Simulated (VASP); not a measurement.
Set up this calculation in VASP 6.6.1, as the native input.

```
Task                   : single point
Functional             : BLYP
Dispersion             : D3(BJ)
Potentials or basis    : VASP PAW PBE potentials, release 64 (Lu, In_d, Pd)
Cutoff                 : 520 eV
k mesh                 : 4 × 4 × 7
Occupations            : methfessel-paxton, width 0.1 eV
Spin                   : no spin polarisation
Dipole correction      : no
Further INCAR settings : ALGO = Normal; EDIFF = 1e-07; NBANDS = 82
```

The structure of LuInPd lies in POSCAR:

```
LuInPd
1.0
    7.6770976944     -0.0000029074      0.0000000000
   -3.8385463293      6.6485630844      0.0000000000
    0.0000000000      0.0000000000      3.5774771047
Lu In Pd
3 3 3
Direct
    0.0000000000      0.3984912183      0.5000000000
    0.6015087817      0.6015087817      0.5000000000
    0.3984912183      0.0000000000      0.5000000000
    0.0000000000      0.7295548892      0.0000000000
    0.2704451108      0.2704451108      0.0000000000
    0.7295548892      0.0000000000      0.0000000000
    0.3333333333      0.6666666667      0.0000000000
    0.6666666667      0.3333333333      0.0000000000
    0.0000000000      0.0000000000      0.5000000000
```

These files were run (other wordings do the same):

INCAR

```
SYSTEM = LuInPd
  PREC = Accurate
  ENCUT = 520
  EDIFF = 1E-7
  ISMEAR = 1
  SIGMA = 0.1
  LREAL = .False.
  LASPH = .True.
  NELM = 80
  ALGO = Normal
  ISIF = 2
  LWAVE = .False.
  LCHARG = .True.
  GGA = B5
  ALDAX = 1.0
  AGGAX = 1.0
  AGGAC = 1.0
  ALDAC = 0.0
  IVDW = 12
  VDW_S6 = 1.0
  VDW_S8 = 2.6996
  VDW_A1 = 0.4298
  VDW_A2 = 4.2359
  LELF = .True.
  LVHAR = .True.
  NBANDS = 82
```

KPOINTS

```
regular mesh
0
Gamma
  4 4 7
  0 0 0
```

Potentials or basis: VASP PAW PBE potentials, release 64 (Lu, In_d, Pd).

Launch:

```console
$ cat potpaw_PBE.64/Lu/POTCAR potpaw_PBE.64/In_d/POTCAR potpaw_PBE.64/Pd/POTCAR > POTCAR
$ mpirun -np 1 vasp_std > vasp.out
```

Results of the run:

The pressure is 0.4 GPa. The largest force is 0.010 eV/Å, the band gap on the k mesh is zero (band 72 reaches 8.31 eV, above the bottom of band 73 at 7.57 eV) and the dispersion energy per atom is -1.146 eV.

Caveat: the PAW data sets were made with another functional, which shifts forces and pressure a little; spin-orbit coupling is left out, which moves the levels of the heavy elements; pairwise dispersion overbinds metals, which lowers pressure and volume.

It took 14 min on 1 thread of AMD EPYC 7R13 (shared host), peak memory 0.4 GiB.
